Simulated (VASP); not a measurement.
# Ca2P (R-3m) in VASP: notebook

The runs below take Ca2P through single point, relaxation of cell and atoms, with PBEsol.

Everything below comes from runs of VASP 6.6.1. Logs are shortened: lines on timing, memory, paths and dates and some standing lists are left out, and cuts for length are marked.

**1. The cell of the first run**

It takes space group R-3m (No. 166, trigonal). The conventional cell has a = 4.144 Å, b = 4.144 Å, c = 20.270 Å, α = 90.00°, β = 90.00°, γ = 120.00°. Ca (site symmetry 3m) has 3 P at 2.80 Å and 3 Ca at 3.76 Å within 3.8 Å. Within 3.7 Å of P (site symmetry -3m) lie 6 Ca at 2.80 Å.

**2. Single point, PBEsol**

INCAR reads:

```
SYSTEM = Ca2P
PREC = Accurate
ENCUT = 520
EDIFF = 1E-6
ISMEAR = 0
SIGMA = 0.1
LREAL = .False.
LASPH = .True.
NELM = 100
ALGO = Normal
ISIF = 2
LWAVE = .False.
LCHARG = .True.
GGA = PS
LELF = .True.
LVHAR = .True.
NBANDS = 20
```

KPOINTS reads:

```
regular mesh
0
Gamma
  6 6 6
  0 0 0
```

POSCAR reads:

```
Ca2P
1.0
    2.0719769124      1.1962564282      6.7566514618
   -2.0719769124      1.1962564282      6.7566514618
    0.0000000000     -2.3925128563      6.7566514618
Ca P
2 1
Direct
    0.2618697223      0.2618697223      0.2618697223
    0.7381302777      0.7381302777      0.7381302777
    0.0000000000      0.0000000000      0.0000000000
```

Potentials or basis: VASP PAW PBE potentials, release 64 (Ca_sv, P).

Started as:

```sh
> cat potpaw_PBE.64/Ca_sv/POTCAR potpaw_PBE.64/P/POTCAR > POTCAR
> mpirun -np 1 vasp_std > vasp.out
```

OUTCAR:

```text
SYSTEM = Ca2P
   PREC = Accurate
   ENCUT = 520
   EDIFF = 1E-6
   ISMEAR = 0
   LREAL = .False.
   LASPH = .True.
   NELM = 100
   ISIF = 2
   GGA = PS

 ion  position               nearest neighbor table
   1  0.262  0.262  0.262-   3 2.80   3 2.80   3 2.80
   2  0.738  0.738  0.738-   3 2.80   3 2.80   3 2.80
   3  0.000  0.000  0.000-   2 2.80   2 2.80   1 2.80   1 2.80   2 2.80   1 2.80

  LATTYP: Found a trigonal (rhomboedric) cell.
 ALAT       =     7.1677372122
 COS(alpha) =     0.8328772127

  Lattice vectors:

 A1 = (   2.0719769124,   1.1962564282,   6.7566514618)
 A2 = (  -2.0719769124,   1.1962564282,   6.7566514618)
 A3 = (   0.0000000000,  -2.3925128563,   6.7566514618)

Analysis of symmetry for initial positions (statically):
=====================================================================
 Subroutine PRICEL returns:
 Original cell was already a primitive cell.

 Routine SETGRP: Setting up the symmetry group for a
 trigonal (rhombohedral) supercell.

 Subroutine GETGRP returns: Found 12 space group operations
 (whereof 12 operations were pure point group operations)
 out of a pool of 12 trial point group operations.

The static configuration has the point symmetry D_3d.

Analysis of symmetry for dynamics (positions and initial velocities):
=====================================================================
 Subroutine PRICEL returns:
 Original cell was already a primitive cell.

 Routine SETGRP: Setting up the symmetry group for a
 trigonal (rhombohedral) supercell.

 Subroutine GETGRP returns: Found 12 space group operations
 (whereof 12 operations were pure point group operations)
 out of a pool of 12 trial point group operations.

The dynamic configuration has the point symmetry D_3d.

 Subroutine INISYM returns: Found 12 space group operations
 (whereof 12 operations are pure point group operations),
 and found     1 'primitive' translations

----------------------------------------------------------------------------------------

                                     Primitive cell

  volume of cell :     100.4829

  direct lattice vectors                    reciprocal lattice vectors
     2.071976912  1.196256428  6.756651462     0.241315430  0.139323529  0.049334102
    -2.071976912  1.196256428  6.756651462    -0.241315430  0.139323529  0.049334102
     0.000000000 -2.392512856  6.756651462     0.000000000 -0.278647057  0.049334102

  length of vectors
     7.167737212  7.167737212  7.167737212     0.282980629  0.282980629  0.282980628

  position of ions in fractional coordinates (direct lattice)
     0.261869722  0.261869722  0.261869722
     0.738130278  0.738130278  0.738130278
     0.000000000  0.000000000  0.000000000

  ion indices of the primitive-cell ions
   primitive index   ion index
                 1           1
                 2           2
                 3           3

----------------------------------------------------------------------------------------

 KPOINTS: regular mesh

Automatic generation of k-mesh.
 Grid dimensions read from file:
 generate k-points for:    6    6    6

 Generating k-lattice:

  Cartesian coordinates                     Fractional coordinates (reciprocal lattice)
     0.040219238  0.023220588  0.008222350     0.166666667  0.000000000  0.000000000
    -0.040219238  0.023220588  0.008222350     0.000000000  0.166666667  0.000000000
     0.000000000 -0.046441176  0.008222350     0.000000000  0.000000000  0.166666667

  Length of vectors
     0.047163438  0.047163438  0.047163438

  Shift w.r.t. Gamma in fractional coordinates (k-lattice)
     0.000000000  0.000000000  0.000000000

 Subroutine IBZKPT returns following result:
 ===========================================

 Found     32 irreducible k-points:

 Following reciprocal coordinates:
            Coordinates               Weight
  0.000000  0.000000  0.000000      1.000000
  0.166667  0.000000  0.000000      6.000000
  0.333333  0.000000  0.000000      6.000000
  0.500000  0.000000  0.000000      3.000000
  0.166667  0.166667  0.000000      6.000000
  0.333333  0.166667  0.000000     12.000000
[... 16 lines left out ...]
  0.500000  0.500000  0.166667      6.000000
 -0.333333  0.500000  0.166667     12.000000
 [... further k-points ...]
   k-points           NKPTS =     32   k-points in BZ     NKDIM =     32   number of bands    NBANDS=     20
   number of dos      NEDOS =    301   number of ions     NIONS =      3
   total plane-waves  NPLWV = 157464
   dimension x,y,z NGX =    54 NGY =   54 NGZ =   54
   dimension x,y,z NGXF=   108 NGYF=  108 NGZF=  108
   ions per type =               2   1
   NGX,Y,Z   is equivalent  to a cutoff of  12.52, 12.52, 12.52 a.u.
   NGXF,Y,Z  is equivalent  to a cutoff of  25.05, 25.05, 25.05 a.u.
 SYSTEM =  Ca2P
   PREC   = accura    normal or accurate (medium, high low for compatibility)
   ISTART =      0    job   : 0-new  1-cont  2-samecut
[... 38 lines left out ...]
 non-spin polarized calculation
 Gauss-broadening in eV      SIGMA  =   0.10
  energy-cutoff  :      520.00
  volume of cell :      100.48
 maximum number of plane-waves:      2731
 NGX is ok and might be reduce to    54
   NGX = 27   NGY = 27   NGZ = 27

 number of electron      24.9999999 magnetization

 Free energy of the ion-electron system (eV)
  ---------------------------------------------------
  ext. energy  EPLUGINS =         0.00000000
  ---------------------------------------------------
  free energy    TOTEN  =       -12.61990008 eV

  energy without entropy =      -12.61375605  energy(sigma->0) =      -12.61682806

 E-fermi :   2.4978     XC(G=0):  -8.0534

 val. band max:        2.4920597491   @ k =   0.5000   0.5000   0.1667
 cond. band min:       2.5947218831   @ k =   0.5000   0.5000   0.0000
 fundamental gap:      0.1026621339
 Fermi energy:         2.4978349226

 k-point     1 :       0.0000    0.0000    0.0000
  band No.  band energies     occupation
      1     -38.5382      2.00000
      2     -38.5238      2.00000
      3     -19.7362      2.00000
      4     -19.6185      2.00000
      5     -19.6185      2.00000
      6     -19.5988      2.00000
[... 12 lines left out ...]
     19       6.5046      0.00000
     20       6.6001      0.00000

 k-point     2 :       0.1667    0.0000    0.0000
  band No.  band energies     occupation
      1     -38.5360      2.00000
      2     -38.5235      2.00000
      3     -19.7287      2.00000
      4     -19.6423      2.00000
      5     -19.6254      2.00000
      6     -19.6132      2.00000
[... 12 lines left out ...]
     19       6.4589      0.00000
     20       6.7996      0.00000

 k-point     3 :       0.3333    0.0000    0.0000
  band No.  band energies     occupation
      1     -38.5313      2.00000
      2     -38.5233      2.00000
      3     -19.7174      2.00000
      4     -19.6841      2.00000
      5     -19.6382      2.00000
      6     -19.6366      2.00000
[... 12 lines left out ...]
     19       6.2519      0.00000
     20       6.6709      0.00000

 k-point     4 :       0.5000    0.0000    0.0000
  band No.  band energies     occupation
      1     -38.5281      2.00000
      2     -38.5240      2.00000
      3     -19.7198      2.00000
      4     -19.7010      2.00000
      5     -19.6443      2.00000
      6     -19.6372      2.00000
[... 12 lines left out ...]
     19       6.5526      0.00000
     20       6.6425      0.00000

 k-point     5 :       0.1667    0.1667    0.0000
  band No.  band energies     occupation
      1     -38.5360      2.00000
      2     -38.5235      2.00000
      3     -19.7280      2.00000
      4     -19.6431      2.00000
      5     -19.6263      2.00000
      6     -19.6129      2.00000
[... 12 lines left out ...]
     19       6.3273      0.00000
     20       6.9109      0.00000
[... 353 lines left out ...]
      6     -19.6300      2.00000
[... 12 lines left out ...]
     19       6.5677      0.00000
     20       6.7483      0.00000

 k-point    22 :      -0.1667    0.3333    0.1667
  band No.  band energies     occupation
      1     -38.5284      2.00000
      2     -38.5237      2.00000
      3     -19.7148      2.00000
      4     -19.6968      2.00000
      5     -19.6637      2.00000
      6     -19.6315      2.00000
[... 12 lines left out ...]
     19       6.6479      0.00000
     20       6.8391      0.00000

 k-point    23 :       0.5000    0.5000    0.1667
  band No.  band energies     occupation
      1     -38.5310      2.00000
      2     -38.5236      2.00000
      3     -19.7196      2.00000
      4     -19.6910      2.00000
      5     -19.6402      2.00000
      6     -19.6285      2.00000
[... 12 lines left out ...]
     19       6.7161      0.00000
     20       6.7374      0.00000

 k-point    24 :      -0.3333    0.5000    0.1667
  band No.  band energies     occupation
      1     -38.5282      2.00000
      2     -38.5239      2.00000
      3     -19.7183      2.00000
      4     -19.6984      2.00000
      5     -19.6623      2.00000
      6     -19.6280      2.00000
[... 12 lines left out ...]
     19       6.5692      0.00000
     20       6.7196      0.00000

 [... further k-points ...]
[... 5 lines left out ...]
  --------------------------------------------------------------------------------------
  -------------------------------------------------------------------------------------
  Total        0.2214877      0.2214877      0.1128391      0.0000000      0.0000000      0.0000000
  in kB        3.5315735      3.5315735      1.7991945      0.0000000      0.0000000      0.0000000
  external PRESSURE =       2.9541139 kB  Pullay stress =       0.0000000 kB

 VOLUME and BASIS-vectors are now :
 -----------------------------------------------------------------------------
  energy-cutoff  :      520.00
  volume of cell :      100.48
      direct lattice vectors                 reciprocal lattice vectors
     2.071976912  1.196256428  6.756651462     0.241315430  0.139323529  0.049334102
    -2.071976912  1.196256428  6.756651462    -0.241315430  0.139323529  0.049334102
     0.000000000 -2.392512856  6.756651462     0.000000000 -0.278647057  0.049334102

 POSITION                                       TOTAL-FORCE (eV/Angst)
 -----------------------------------------------------------------------------------
      0.00000      0.00000      5.30809         0.000000     -0.000000     -0.045366
      0.00000      0.00000     14.96187         0.000000      0.000000      0.045366
      0.00000      0.00000      0.00000        -0.000000      0.000000      0.000000
 -----------------------------------------------------------------------------------
    total drift:                               -0.000000      0.000000     -0.000000

  FREE ENERGIE OF THE ION-ELECTRON SYSTEM (eV)
  ---------------------------------------------------
  free  energy   TOTEN  =       -12.6199000798 eV

  energy  without entropy=      -12.6137560460  energy(sigma->0) =      -12.61682806
```

Wall time 3.1 min (1 thread of Intel Xeon Platinum 8259CL at 2.50GHz (Skylake/Cascade Lake), shared host); peak memory 0.41 GiB.

Results:

```yaml
Free_energy: -12.6199 eV
Pressure: 0.3 GPa
Largest_force: 0.045 eV/Å
Band_gap_on_the_k_mesh: zero (an odd number of electrons rules out a gap without spin polarisation)
```

Forces in eV/Å, atoms in the order of the input:
```
Ca   0.000  0.000 -0.045
Ca   0.000  0.000  0.045
P    0.000  0.000  0.000
```

Levels at points of the mesh, in eV from the Fermi level:
```tsv
k point	band 9	band 10	band 11	band 12	band 13	band 14	band 15	band 16	band 17	band 18
(0.00, 0.00, 0.00)	-9.68	-3.06	-1.69	-1.26	-1.26	2.25	2.25	2.59	3.19	3.19
(0.50, 0.00, 0.00)	-9.09	-3.27	-1.92	-1.46	0.38	0.55	0.92	3.14	3.41	3.66
(0.50, 0.50, 0.00)	-9.09	-3.31	-1.99	-1.46	0.10	0.72	1.42	3.15	3.59	3.90
(0.50, 0.50, 0.50)	-9.66	-3.59	-1.24	-1.24	-0.28	1.46	2.37	2.37	2.78	3.07
```

Caveat: the PAW data sets were made with another functional, which shifts forces and pressure a little.

**3. Relaxation of cell and atoms, PBEsol**

This run uses another cell than the first one, of 27.72 Å³/atom.

INCAR reads:

```
SYSTEM = Ca2P
PREC = Accurate
ENCUT = 600
EDIFF = 1E-7
ISMEAR = 0
SIGMA = 0.1
LREAL = .FALSE.
LASPH = .TRUE.
NELM = 100
ALGO = Normal
ISIF = 3
LWAVE = .FALSE.
LCHARG = .FALSE.
GGA = PS
IBRION = 2
NSW = 80
EDIFFG = -0.05
```

KPOINTS reads:

```
Automatic mesh
0
G
  6 6 6
  0 0 0
```

POSCAR reads:

```
Ca2P
1.0
    1.8467511398      1.0662222677      7.0394613950
   -1.8467511398      1.0662222677      7.0394613950
    0.0000000000     -2.1324445354      7.0394613950
Ca P
2 1
Direct
    0.2674743504      0.2674743504      0.2674743504
    0.7325256496      0.7325256496      0.7325256496
    0.0000000000      0.0000000000      0.0000000000
```

Potentials or basis: VASP PAW PBE potentials, release 64 (Ca_sv, P).

Started as:

```sh
> cat potpaw_PBE.64/Ca_sv/POTCAR potpaw_PBE.64/P/POTCAR > POTCAR
> mpirun -np 1 vasp_std > vasp.out
```

Wall time 20 min (1 thread of Intel Xeon Platinum 8259CL at 2.50GHz (Skylake/Cascade Lake), shared host); peak memory 0.56 GiB.

The run converged. Its results:

| Property | Result |
| --- | --- |
| Free energy | -12.6175 eV |
| Relaxed volume | 33.74 Å³/atom |
| Relaxed cell | a = 7.196 Å, b = 7.196 Å, c = 7.196 Å, α = 33.52°, β = 33.52°, γ = 33.52° |
| Space group after relaxing (to 0.1 Å) | R-3m (No. 166) |
| Energy gained by relaxing | 399.4 meV/atom |
| Ionic steps | 10 |
| Pressure after relaxing | 0.1 GPa |
| Largest force after relaxing | 0.039 eV/Å |
| Band gap on the k mesh | zero (an odd number of electrons rules out a gap without spin polarisation) |

Forces in eV/Å, atoms in the order of the input:
```
Ca   0.000  0.000 -0.039
Ca   0.000  0.000  0.039
P    0.000  0.000  0.000
```

Stress tensor (GPa, compression positive):
```
0.20 0.00 0.00
0.00 0.20 0.00
0.00 0.00 0.05
```

The path:
```csv
step,energy change (eV),largest force (eV/Å),pressure (GPa),volume (Å³)
1,0.0000,2.5146,15.94,83.17
2,-0.7838,1.1732,-4.48,120.87
3,-1.0835,0.2870,-0.18,104.79
4,-1.1586,0.0690,-0.23,105.17
5,-1.1845,0.1270,-0.26,105.40
6,-1.1847,0.1448,-0.27,105.41
7,-1.1883,0.1535,-0.09,104.43
8,-1.1930,0.1809,0.50,101.53
9,-1.1949,0.1450,0.41,101.45
10,-1.1982,0.0393,0.15,101.21
```

Final structure:
```
CELL_PARAMETERS angstrom
2.07497 1.19798 6.78564
-2.07497 1.19798 6.78564
0.00000 -2.39596 6.78564
ATOMIC_POSITIONS crystal
Ca 0.26215 0.26215 0.26215
Ca 0.73785 0.73785 0.73785
P 0.00000 0.00000 0.00000
```

Levels at points of the mesh, in eV from the Fermi level:
```
           k point  band 10  band 11  band 12  band 13  band 14  band 15  band 16
(0.00, 0.00, 0.00)    -3.06    -1.68    -1.27    -1.27     2.24     2.24     2.57
(0.50, 0.00, 0.00)    -3.28    -1.92    -1.47     0.38     0.56     0.91     3.10
(0.50, 0.50, 0.00)    -3.31    -1.99    -1.47     0.10     0.72     1.41     3.12
(0.50, 0.50, 0.50)    -3.58    -1.25    -1.25    -0.29     1.44     2.36     2.36
```

Caveat: the volume moved by over 15 % at a fixed basis, so the end points are rough; the PAW data sets were made with another functional, which shifts forces and pressure a little; the relaxation stopped at a loose force limit of 0.05 eV/Å, so its end isn't a converged minimum. Zero-point motion and thermal expansion aren't in these numbers.

**4. Relaxation of cell and atoms, PBEsol**

INCAR reads:

```
SYSTEM = Ca2P
PREC     = Accurate       ! precision mode
ENCUT    = 600            ! plane-wave cutoff, eV
EDIFF    = 1E-6           ! SCF threshold, eV
ISMEAR   = 0              ! smearing method
SIGMA    = 0.1            ! smearing width, eV
LREAL    = .FALSE.        ! projectors in reciprocal space
LASPH    = .TRUE.         ! aspherical terms in the spheres
NELM     = 100            ! most SCF steps
ALGO     = Normal         ! electronic algorithm
ISIF     = 3              ! what is computed and relaxed
LWAVE    = .FALSE.        ! write WAVECAR
LCHARG   = .FALSE.        ! write CHGCAR
GGA      = PS             ! functional
IBRION   = 2              ! ionic algorithm
NSW      = 80             ! ionic steps
EDIFFG   = -0.01          ! ionic threshold
```

KPOINTS reads:

```
Automatic mesh
0
G
  12 12 12
  0 0 0
```

POSCAR reads:

```
Ca2P
1.0
    2.0719769124      1.1962564282      6.7566514618
   -2.0719769124      1.1962564282      6.7566514618
    0.0000000000     -2.3925128563      6.7566514618
Ca P
2 1
Direct
    0.2618697223      0.2618697223      0.2618697223
    0.7381302777      0.7381302777      0.7381302777
    0.0000000000      0.0000000000      0.0000000000
```

Started as:

```sh
> cat potpaw_PBE.64/Ca_sv/POTCAR potpaw_PBE.64/P/POTCAR > POTCAR
> mpirun -np 1 vasp_std > vasp.out
```

Run time: 54 min. Hardware: 1 thread of Intel Xeon Platinum 8488C (Sapphire Rapids), shared host; peak memory 0.8 GiB.

The run converged. Its results:

- Free energy: -12.6196 eV
- Relaxed volume: 33.55 Å³/atom
- Relaxed cell: a = 7.124 Å, b = 7.124 Å, c = 7.124 Å, α = 33.98°, β = 33.98°, γ = 33.98°
- Space group after relaxing (to 0.1 Å): R-3m (No. 166)
- Energy gained by relaxing: 0.5 meV/atom
- Ionic steps: 10
- Pressure after relaxing: 0.0 GPa
- Largest force after relaxing: 0.010 eV/Å
- Band gap on the k mesh: zero (an odd number of electrons rules out a gap without spin polarisation)

Forces in eV/Å, atoms in the order of the input:
```
Ca   0.000  0.000  0.010
Ca   0.000  0.000 -0.010
P    0.000  0.000  0.000
```

Step by step:
```csv
step,energy change (eV),largest force (eV/Å),pressure (GPa),volume (Å³)
1,0.0000,0.0598,0.32,100.48
2,-0.0011,0.0102,-0.11,101.45
3,-0.0011,0.0006,-0.04,101.30
4,-0.0012,0.0081,-0.02,101.25
5,-0.0014,0.0204,0.00,101.16
6,-0.0014,0.0125,-0.03,101.14
7,-0.0014,0.0028,-0.07,101.12
8,-0.0014,0.0036,-0.07,101.07
9,-0.0015,0.0056,-0.05,100.93
10,-0.0015,0.0099,-0.01,100.65
```

Final structure:
```cif
data_structure
_symmetry_space_group_name_H-M 'P 1'
_symmetry_Int_Tables_number 1
_cell_length_a 7.1240
_cell_length_b 7.1240
_cell_length_c 7.1240
_cell_angle_alpha 33.977
_cell_angle_beta 33.977
_cell_angle_gamma 33.977
_cell_volume 100.65
loop_
_atom_site_label
_atom_site_type_symbol
_atom_site_fract_x
_atom_site_fract_y
_atom_site_fract_z
_atom_site_occupancy
Ca1 Ca 0.26127 0.26127 0.26127 1
Ca2 Ca 0.73873 0.73873 0.73873 1
P1 P 0.00000 0.00000 0.00000 1
```

Levels at points of the mesh, in eV from the Fermi level:
```
           k point  band 9  band 10  band 11  band 12  band 13  band 14  band 15  band 16
(0.00, 0.00, 0.00)   -9.63    -2.99    -1.65    -1.23    -1.23     2.27     2.27     2.64
(0.50, 0.00, 0.00)   -9.06    -3.22    -1.88    -1.43     0.41     0.58     0.96     3.22
(0.50, 0.50, 0.00)   -9.06    -3.26    -1.95    -1.43     0.11     0.76     1.46     3.22
(0.50, 0.50, 0.50)   -9.61    -3.55    -1.21    -1.21    -0.20     1.53     2.40     2.40
```

Caveat: the PAW data sets were made with another functional, which shifts forces and pressure a little.

**5. Summary**

| task | cell | k mesh | cutoff (eV) | gap on the mesh (eV) | pressure (GPa) | relaxed volume (Å³/atom) | largest force (eV/Å) |
| --- | --- | --- | --- | --- | --- | --- | --- |
| single point | a = 7.168 Å, angles 33.6°, 3 atoms, atomic positions A | 6 × 6 × 6 | 520 | none | 0.3 | - | 0.05 |
| relaxation of cell and atoms | relaxed from a = 7.355 Å, angles 29.1°, 3 atoms, atomic positions B | 6 × 6 × 6 | 600 | none | 0.1 | 33.74 | 0.04 |
| relaxation of cell and atoms | relaxed from a = 7.168 Å, angles 33.6°, 3 atoms, atomic positions A | 12 × 12 × 12 | 600 | none | 0.0 | 33.55 | 0.01 |

Alike in all rows: level PBEsol; potentials or basis VASP PAW PBE potentials, release 64 (Ca_sv, P); no spin polarisation; smearing gaussian 0.1 eV.

Caveats: the PAW data sets were made with another functional, which shifts forces and pressure a little; the volume moved by over 15 % at a fixed basis, so the end points are rough (at least some runs); the relaxation stopped at a loose force limit of 0.05 eV/Å, so its end isn't a converged minimum (at least some runs).

Absolute energies hang on the potentials; compare differences alone.
